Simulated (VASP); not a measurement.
# CrSBr: band edges, masses and strain

Wanted: where the band edges of CrSBr lie, how heavy the carriers are and how strain moves the gap. The start is a computed cell from a database.

Calculated with VASP 6.6.1; LDA, spin-polarised from a ferromagnetic start; plane waves and PAW (Cr_pv, S, Br).

**Measured values to reproduce.**

“Optical markers of magnetic phase transition in CrSBr” (2023, arxiv:2303.17926) reports for CrSBr, orthorhombic layered, paramagnetic, by photoreflectance and optical absorption (bulk crystal grown by chemical vapour transport, 300 K): band gap (E1 direct optical gap from photoreflectance and absorption) 1.2 eV [Room-temperature value in the paramagnetic phase; excitonic contribution not separated …].

### Step 1. The system as given

The structure is orthorhombic, space group Pmmn (No. 59). Conventional cell: a = 3.540 Å, b = 4.755 Å, c = 8.394 Å, α = 90.00°, β = 90.00°, γ = 90.00°. Nearest to Cr lie 4 S at 2.39 to 2.42 Å and 2 Br at 2.51 Å. Nearest to S lie 4 Cr at 2.39 to 2.42 Å. Nearest to Br lie 2 Cr at 2.51 Å. Farther neighbours, and contacts between anions beyond the nearest, are not listed.

### Step 2. Relaxation of the atoms

The cell is kept as given; the atoms are relaxed first, so that no residual force shifts the band edges.

INCAR reads:

```
SYSTEM = CrSBr
PREC = Accurate
ENCUT = 400
EDIFF = 1E-06
NELM = 100
ISMEAR = 0
SIGMA = 0.02
LREAL = .FALSE.
ALGO = Normal
GGA = CA
NBANDS = 34
ISPIN = 2
MAGMOM = 3 3 0 0 0 0
LMAXMIX = 4
LORBIT = 11
LWAVE = .FALSE.
LCHARG = .FALSE.
KPAR = 4
IBRION = 2
NSW = 40
ISIF = 2
EDIFFG = -0.005
```

POSCAR reads:

```
CrSBr
1.0
    3.5404560000      0.0000000000      0.0000000000
    0.0000000000      4.7554720000      0.0000000000
    0.0000000000      0.0000000000      8.3940420000
Cr S Br
2 2 2
Direct
    0.5000000000      0.0000000000      0.8787430000
    0.0000000000      0.5000000000      0.1212570000
    0.5000000000      0.5000000000      0.9295010000
    0.0000000000      0.0000000000      0.0704990000
    0.0000000000      0.0000000000      0.6659580000
    0.5000000000      0.5000000000      0.3340420000
```

KPOINTS reads:

```
Automatic mesh
0
Gamma
8 6 4
0 0 0
```

The projector-augmented-wave data sets are Cr_pv, S and Br (LDA family, release 64).

Command:

```bash
mpirun -np 4 vasp_std
```

Standard output:

```text
[banner, memory and clock lines left out]
running    4 mpi-ranks, on    1 nodes
 distrk:  each k-point on    1 cores,    4 groups
 distr:  one band on    1 cores,    1 groups

 POSCAR found type information on POSCAR CrS Br
 POSCAR found :  3 types and       6 ions
 LDA part: xc-table for (Slater(with rela. corr.)+CA(PZ))
 , standard interpolation
 POSCAR, INCAR and KPOINTS ok, starting setup
 FFT: planning ... GRIDC
 FFT: planning ... GRID_SOFT
 FFT: planning ... GRID
 WAVECAR not read
 entering main loop
       N       E                     dE             d eps       ncg     rms          rms(c)
DAV:   1     0.400672E+03    0.40067E+03   -0.22235E+04  9200   0.113E+03
DAV:   2    -0.515066E+01   -0.40582E+03   -0.38733E+03  9224   0.321E+02
DAV:   3    -0.412062E+02   -0.36056E+02   -0.35436E+02  9786   0.958E+01
DAV:   4    -0.421769E+02   -0.97063E+00   -0.96843E+00  9518   0.156E+01
DAV:   5    -0.422032E+02   -0.26281E-01   -0.26276E-01 11554   0.248E+00    0.181E+01
DAV:   6    -0.409022E+02    0.13010E+01   -0.36163E+01  9552   0.498E+01    0.190E+01
DAV:   7    -0.385090E+02    0.23932E+01   -0.17597E+01  9228   0.436E+01    0.739E+00
DAV:   8    -0.384325E+02    0.76468E-01   -0.16119E+00  8660   0.751E+00    0.315E+00
DAV:   9    -0.384120E+02    0.20533E-01   -0.27629E-01 10630   0.403E+00    0.143E+00
DAV:  10    -0.383996E+02    0.12422E-01   -0.71295E-02  9168   0.248E+00    0.594E-01
DAV:  11    -0.383995E+02    0.11813E-03   -0.50909E-03 10354   0.418E-01    0.280E-01
DAV:  12    -0.383996E+02   -0.97997E-04   -0.46403E-04 10568   0.128E-01    0.154E-01
DAV:  13    -0.383996E+02    0.21683E-04   -0.79796E-05  9658   0.565E-02    0.710E-02
DAV:  14    -0.383995E+02    0.10737E-04   -0.53420E-05  9662   0.326E-02    0.241E-02
DAV:  15    -0.383995E+02   -0.17322E-06   -0.10551E-05  9086   0.238E-02    0.124E-02
DAV:  16    -0.383995E+02   -0.10267E-06   -0.12030E-06  4858   0.609E-03
   1 F= -.38399541E+02 E0= -.38399541E+02  d E =-.383995E+02  mag=     6.0000
 curvature:   0.00 expect dE= 0.000E+00 dE for cont linesearch  0.000E+00
 trial: gam= 0.00000 g(F)=  0.464E-01 g(S)=  0.000E+00 ort = 0.000E+00 (trialstep = 0.100E+01)
 search vector abs. value=  0.464E-01
 bond charge predicted
       N       E                     dE             d eps       ncg     rms          rms(c)
DAV:   1    -0.384097E+02   -0.10208E-01   -0.33207E+00  9320   0.200E+01    0.106E+00
DAV:   2    -0.384378E+02   -0.28046E-01   -0.28782E-01  8632   0.351E+00    0.607E-01
DAV:   3    -0.384371E+02    0.65527E-03   -0.95539E-03  9374   0.930E-01    0.301E-01
DAV:   4    -0.384369E+02    0.26118E-03   -0.10713E-03  9720   0.318E-01    0.252E-01
DAV:   5    -0.384367E+02    0.20801E-03   -0.77148E-04 10028   0.188E-01    0.131E-01
DAV:   6    -0.384367E+02   -0.10566E-04   -0.16262E-04  9956   0.711E-02    0.351E-02
DAV:   7    -0.384367E+02    0.69297E-06   -0.57114E-06  8668   0.178E-02
   2 F= -.38436680E+02 E0= -.38436680E+02  d E =-.371387E-01  mag=     6.0000
[...]
3 F= -.38455735E+02 E0= -.38455735E+02  d E =-.561938E-01  mag=     6.0000
[...]
4 F= -.38459001E+02 E0= -.38459000E+02  d E =-.326530E-02  mag=     6.0000
[...]
5 F= -.38459553E+02 E0= -.38459553E+02  d E =-.381809E-02  mag=     6.0000
[...]
6 F= -.38461856E+02 E0= -.38461856E+02  d E =-.230257E-02  mag=     6.0000
[...]
7 F= -.38463059E+02 E0= -.38463059E+02  d E =-.350542E-02  mag=     6.0000
 curvature:  -2.72 expect dE=-0.825E-04 dE for cont linesearch -0.367E-04
 ZBRENT: extrapolating
 opt :   3.4895  next Energy=   -38.463097 (dE=-0.354E-02)
 bond charge predicted
       N       E                     dE             d eps       ncg     rms          rms(c)
DAV:   1    -0.384623E+02    0.73469E-03   -0.53616E-02 11132   0.408E+00    0.126E-01
DAV:   2    -0.384631E+02   -0.75856E-03   -0.73489E-03  8296   0.536E-01    0.785E-02
DAV:   3    -0.384631E+02   -0.20895E-04   -0.17151E-04  9998   0.791E-02    0.289E-02
DAV:   4    -0.384631E+02    0.12915E-05   -0.86222E-06  8058   0.199E-02    0.213E-02
DAV:   5    -0.384631E+02    0.88710E-06   -0.26128E-06  5714   0.219E-02
   8 F= -.38463102E+02 E0= -.38463102E+02  d E =-.354839E-02  mag=     6.0000
 curvature:  -2.83 expect dE=-0.938E-05 dE for cont linesearch -0.568E-06
 trial: gam=-0.02551 g(F)=  0.331E-05 g(S)=  0.000E+00 ort = 0.255E-04 (trialstep = 0.184E+01)
 search vector abs. value=  0.412E-05
 reached required accuracy - stopping structural energy minimisation
```

Elapsed: 2.6 min, on 4 MPI ranks of Intel Xeon 6975P-C (Granite Rapids), shared host; peak memory 1.5 GiB.

The logs omit lines about the potential files and the build; timing stands in the text.

From OUTCAR (step 2):

```text
ion  position               nearest neighbor table
   1  0.500  0.000  0.879-   4 2.39   4 2.39   3 2.42   3 2.42   5 2.51   5 2.51
   2  0.000  0.500  0.121-   3 2.39   3 2.39   4 2.42   4 2.42   6 2.51   6 2.51
   3  0.500  0.500  0.930-   2 2.39   2 2.39   1 2.42   1 2.42
   4  0.000  0.000  0.070-   1 2.39   1 2.39   2 2.42   2 2.42
   5  0.000  0.000  0.666-   1 2.51   1 2.51
   6  0.500  0.500  0.334-   2 2.51   2 2.51

  LATTYP: Found a simple orthorhombic cell.
 ALAT       =     3.5404560000
 B/A-ratio  =     1.3431806524
 C/A-ratio  =     2.3708929019

 Subroutine GETGRP returns: Found  8 space group operations
 (whereof  4 operations were pure point group operations)

The static configuration has the point symmetry C_2v.
 The point group associated with its full space group is D_2h.

 Found     60 irreducible k-points:

   k-points           NKPTS =     60   k-points in BZ     NKDIM =     60   number of bands    NBANDS=     34

   dimension x,y,z NGX =    24 NGY =   32 NGZ =   56
   dimension x,y,z NGXF=    48 NGYF=   64 NGZF=  112

   ENCUT  =  400.0 eV  29.40 Ry    5.42 a.u.   5.77  7.75 13.69*2*pi/ulx,y,z

   NELECT =      50.0000    total number of electrons

 k-points in reciprocal lattice and weights: Automatic mesh
   0.00000000  0.00000000  0.00000000       0.005
   0.12500000  0.00000000  0.00000000       0.010
   0.25000000  0.00000000  0.00000000       0.010
   0.37500000  0.00000000  0.00000000       0.010
   0.50000000  0.00000000  0.00000000       0.005
   0.00000000  0.16666667  0.00000000       0.010
   0.12500000  0.16666667  0.00000000       0.021
   0.25000000  0.16666667  0.00000000       0.021
   0.37500000  0.16666667  0.00000000       0.021
[...]
0.37500000  0.50000000  0.50000000       0.010
   0.50000000  0.50000000  0.50000000       0.005

 average (electrostatic) potential at core
       1 -73.9508       2 -73.9508       3 -89.0426       4 -89.0426       5 -68.5655
       6 -68.5655

 E-fermi :   3.1399

 spin component 1
 k-point     1 :       0.0000    0.0000    0.0000
  band No.  band energies     occupation
    ...
     24       1.9650      1.00000
     25       2.0129      1.00000
     26       2.0743      1.00000
     27       2.6905      1.00000
     28       2.9255      1.00000
     29       3.3036      0.00000
     30       3.3693      0.00000
     31       4.8044      0.00000
     32       4.9552      0.00000
     33       6.9178      0.00000
    ...

 k-point     2 :       0.1250    0.0000    0.0000
  band No.  band energies     occupation
    ...
     24       2.0414      1.00000
     25       2.2600      1.00000
     26       2.2955      1.00000
     27       2.7009      1.00000
     28       2.8602      1.00000
     29       3.3284      0.00000
     30       3.3573      0.00000
     31       4.4346      0.00000
     32       4.6322      0.00000
     33       6.9210      0.00000
    ...

 k-point     3 :       0.2500    0.0000    0.0000
  band No.  band energies     occupation
    ...
     24       2.1283      1.00000
     25       2.3817      1.00000
     26       2.4089      1.00000
     27       2.6676      1.00000
     28       2.7367      1.00000
     29       3.2889      0.00000
     30       3.3185      0.00000
     31       4.3183      0.00000
     32       4.3417      0.00000
     33       6.9223      0.00000
    ...

 k-point     4 :       0.3750    0.0000    0.0000
  band No.  band energies     occupation
    ...
     24       2.1966      1.00000
     25       2.2397      1.00000
     26       2.3280      1.00000
     27       2.4513      1.00000
     28       2.7050      1.00000
     29       3.2371      0.00000
     30       3.2945      0.00000
     31       4.4371      0.00000
     32       4.6471      0.00000
     33       6.9202      0.00000
    ...

 k-point     5 :       0.5000    0.0000    0.0000
  band No.  band energies     occupation
    ...
     24       1.9828      1.00000
     25       2.1313      1.00000
     26       2.1313      1.00000
     27       2.5621      1.00000
     28       2.5621      1.00000
     29       3.2628      0.00000
     30       3.2628      0.00000
     31       4.6959      0.00000
     32       4.6959      0.00000
     33       6.9201      0.00000
    ...

 k-point     6 :       0.0000    0.1667    0.0000
  band No.  band energies     occupation
    ...
     24       2.0835      1.00000
     25       2.1656      1.00000
     26       2.2234      1.00000
     27       2.4641      1.00000
     28       2.4804      1.00000
     29       3.8652      0.00000
     30       4.3599      0.00000
     31       4.8540      0.00000
     32       5.0103      0.00000
     33       6.9201      0.00000
    ...

  Total       -3.4330189     -4.5661311     -1.1143650      0.0000000      0.0000000      0.0000000
  in kB      -38.9191021    -51.7648536    -12.6332204      0.0000000      0.0000000      0.0000000
  external PRESSURE =     -34.4390587 kB  Pullay stress =       0.0000000 kB

  energy-cutoff  :      400.00
  volume of cell :      141.33
      direct lattice vectors                 reciprocal lattice vectors
     3.540456000  0.000000000  0.000000000     0.282449492  0.000000000  0.000000000
     0.000000000  4.755472000  0.000000000     0.000000000  0.210284069  0.000000000
     0.000000000  0.000000000  8.394042000     0.000000000  0.000000000  0.119132118

 POSITION                                       TOTAL-FORCE (eV/Angst)
 -----------------------------------------------------------------------------------
      1.77023      0.00000      7.41391         0.000000      0.000000      0.002986
      0.00000      2.37774      0.98013         0.000000      0.000000     -0.002986
      1.77023      2.37774      7.83647         0.000000      0.000000     -0.003381
      0.00000      0.00000      0.55757         0.000000      0.000000      0.003381
      0.00000      0.00000      5.67630         0.000000      0.000000     -0.003736
      1.77023      2.37774      2.71774         0.000000      0.000000      0.003736
 -----------------------------------------------------------------------------------
    total drift:                                0.000000     -0.000000      0.000000

  FREE ENERGIE OF THE ION-ELECTRON SYSTEM (eV)
  ---------------------------------------------------
  free  energy   TOTEN  =       -38.4631017113 eV

  energy  without entropy=      -38.4631017045  energy(sigma->0) =      -38.46310171

 reached required accuracy - stopping structural energy minimisation

 total charge
# of ion       s       p       d       tot
------------------------------------------
    1        0.287   6.281   4.122  10.690
    2        0.287   6.281   4.122  10.690
    3        1.332   2.389   0.000   3.721
    4        1.332   2.389   0.000   3.721
    5        1.614   3.226   0.024   4.864
    6        1.614   3.226   0.024   4.864
--------------------------------------------------
tot          6.465  23.793   8.292  38.550

 magnetization (x)
# of ion       s       p       d       tot
------------------------------------------
    1        0.039   0.030   2.772   2.841
    2        0.039   0.030   2.772   2.841
    3       -0.005  -0.083   0.000  -0.088
    4       -0.005  -0.083   0.000  -0.088
    5        0.001   0.019   0.007   0.026
    6        0.001   0.019   0.007   0.026
--------------------------------------------------
tot          0.071  -0.069   5.557   5.559

[... 6 further parts left out ...]
```

The magnetic state follows from one typed start and may not be the lowest. The gap is read on the k-mesh alone, so it is an upper bound where the band edges lie off the mesh. The run keeps the 8 symmetry operations of its start, so it cannot find a distortion of lower symmetry.

The steps of the relaxation:

```
step  energy less that of the first step (eV)  largest force (eV/Å)
   1                                   0.0000                0.5040
   2                                  -0.0371                0.3205
   3                                  -0.0562                0.1524
   4                                  -0.0595                0.0751
   5                                  -0.0600                0.1360
   6                                  -0.0623                0.0804
   7                                  -0.0635                0.0157
   8                                  -0.0636                0.0037
```

The atoms that moved most (Å):

```
atom     dx     dy      dz  length
 Br6  0.000  0.000  -0.086   0.086
 Br5  0.000  0.000   0.086   0.086
 Cr1  0.000  0.000   0.038   0.038
 Cr2  0.000  0.000  -0.038   0.038
  S3  0.000  0.000   0.034   0.034
  S4  0.000  0.000  -0.034   0.034
```

Final coordinates:

```xyz
6
Lattice="3.5405 0.0000 0.0000 0.0000 4.7555 0.0000 0.0000 0.0000 8.3940" Properties=species:S:1:pos:R:3 pbc="T T T"
Cr    1.7702    0.0000    7.4139
Cr    0.0000    2.3777    0.9801
S     1.7702    2.3777    7.8365
S     0.0000    0.0000    0.5576
Br    0.0000    0.0000    5.6763
Br    1.7702    2.3777    2.7177
```

Numbers from this step:

```yaml
scf_cycles: 64
electrons: 50
bands: 34
irreducible_k_points: 60
symmetry_operations: 8
free_energy_toten: -38.46 eV
fermi_energy: 3.140 eV
pressure: -3.444 GPa
magnetization: 6.000 μB
metallic: no
valence_top_at_k: 0, 0, 0.5
conduction_bottom_at_k: 0, 0, 0.5
least_direct_gap_at_k: 0, 0, 0.5
gap_on_the_k_mesh: 0.1204 eV
least_direct_gap_on_the_k_mesh: 0.1204 eV
```

Spin moment in the PAW sphere by atom:

```csv
atom,spin moment in the PAW sphere (μB)
Cr1,2.84
Cr2,2.84
S3,-0.09
S4,-0.09
Br5,0.03
Br6,0.03
```

The relaxation ends 11 meV an atom lower, with a largest force of 0.0037 eV/Å.

(Continued in part 2 of 9.)

[Long decimals in the printed logs are rounded to 6 places.]

[Lines on the potential files, build, host, timing and source positions are cut from VASP's logs without a mark.]

[Logs are printed without paths, hosts, clocks, repeated set-up lines and the standing remarks that a program may print on its own settings, such as how far it seeks lower states.]

[Hosts, paths, dates, database ids (printed as entryN), source tags and the programs' standing remarks are cut or masked in the printed files.]

[In band tables of VASP the shares of atoms and orbitals are scaled to a sum of 1 inside the atoms' spheres.]
